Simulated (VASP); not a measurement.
Here is a VASP 6.6.1 calculation.

Contents of POSCAR:

```
SrCa
1.0
    4.1890710241      0.0000000000      0.0000000000
   -2.0945355121      3.6278419252      0.0000000000
    0.0000000000      0.0000000000      6.3763474861
Sr Ca
1 1
Direct
    0.6666666512      0.3333333488      0.5000000000
    0.0000000155     -0.0000000155      0.0000000000
```

The input INCAR.step1:

```
ALGO     = Normal         # electronic algorithm
EDIFF    = 1E-4           # SCF threshold, eV
ENCUT    = 520            # plane-wave cutoff, eV
GGA      = PE             # functional
ISMEAR   = 0              # smearing method
LASPH    = T              # aspherical terms in the spheres
LCHARG   = F              # write CHGCAR
LREAL    = F              # projectors in reciprocal space
LWAVE    = T              # write WAVECAR
NBANDS   = 17             # bands
NELM     = 60             # most SCF steps
PREC     = Accurate       # precision mode
SIGMA    = 0.1            # smearing width, eV
```

Contents of INCAR.step2:

```
ALGO     = Normal         # electronic algorithm
EDIFF    = 1E-6           # SCF threshold, eV
ENCUT    = 520            # plane-wave cutoff, eV
ISIF     = 2              # what is computed and relaxed
ISMEAR   = 0              # smearing method
ISTART   = 1            
LASPH    = T              # aspherical terms in the spheres
LCHARG   = F              # write CHGCAR
LMIXTAU  = T            
LREAL    = F              # projectors in reciprocal space
LWAVE    = F              # write WAVECAR
METAGGA  = R2SCAN         # meta-GGA
NBANDS   = 17             # bands
NELM     = 60             # most SCF steps
PREC     = Accurate       # precision mode
SIGMA    = 0.1            # smearing width, eV
```

File KPOINTS:

```
k-points
0
Gamma
  12 12 6
```

Potentials or basis: VASP PAW PBE potentials, release 64 (Sr_sv, Ca_sv).

Run with:

```console
$ cat potpaw_PBE.64/Sr_sv/POTCAR potpaw_PBE.64/Ca_sv/POTCAR > POTCAR
$ cp INCAR.step1 INCAR
$ mpirun -np 1 vasp_std > vasp.out
$ cp INCAR.step2 INCAR
$ mpirun -np 1 vasp_std > vasp.out
```

Estimate the pressure.

0.6 GPa.

Predict the band gap on the k mesh.

zero (bands 10 and 11 overlap by 0.54 eV).

Stress tensor (GPa, compression positive):
```
0.05 0.00 0.00
0.00 0.05 0.00
0.00 0.00 1.71
```

Caveat: the cell differs from its parent crystal (uniaxial strain along c: -6.0 %); the PAW data sets were made with another functional, which shifts forces and pressure a little.

Timing: the r2SCAN single point behind this (2 atoms in its input) took 2.6 min of wall time on one MPI rank of Intel Xeon 6975P-C (Granite Rapids). The host was shared with other jobs.
